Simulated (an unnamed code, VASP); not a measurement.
Two plane-wave programs on YHg

```
Hg Y
1.0
     3.82720    0.00000    0.00000
     0.00000    3.82720    0.00000
     0.00000    0.00000    3.68000
Hg Y
1 1
Direct
  0.00000 0.00000 0.00000
  0.50000 0.50000 0.50000
```

Change from the starting cell: strain = 0.04.

Alike in both runs: task single point; functional PBE; k mesh 7 × 7 × 7; occupations fermi-dirac, width 0.05 eV; no spin polarisation.

```csv
,VASP,unnamed code
version,VASP 6.6.1,unnamed code
potentials or method,"VASP PAW PBE potentials, release 64 (Hg, Y_sv)",unnamed-code PAW
plane-wave cutoff (eV),520,420
valence electrons in the cell,23,31
```

The unnamed code gave:

- gap on the k mesh at the Fermi level (eV): none
- pressure (GPa): -2.4
- largest component of the traceless stress (GPa): 1.30

Q: Estimate VASP's values.

A: gap on the k mesh at the Fermi level (eV): none; pressure (GPa): -2.4; largest component of the traceless stress (GPa): 1.31.

A gap of «none» marks a metal or a gap that the smearing closes. The two sets of potentials don't hold the same shells in valence.

The runs have no spin-orbit coupling, so splittings on Hg are missing.

Time and hardware:

|  | VASP | unnamed code |
| --- | --- | --- |
| wall time | not given | 1.5 s |
| run on | 1 core | 2 threads |
| processor | Intel Xeon Platinum 8259CL (Skylake/Cascade Lake) | Intel Xeon Platinum 8259CL (Skylake/Cascade Lake) |
| launch command | `mpirun -np 1 vasp_std > vasp.out` | `dft run input.yaml --threads 2 --pin off --max-ram 5632MiB --backend cpu --events-out ev --progress --plain --runs-dir out` |

Each run was timed once on a shared host, so it is rough. A time includes anything else that the run computed. The unnamed code was a development build.
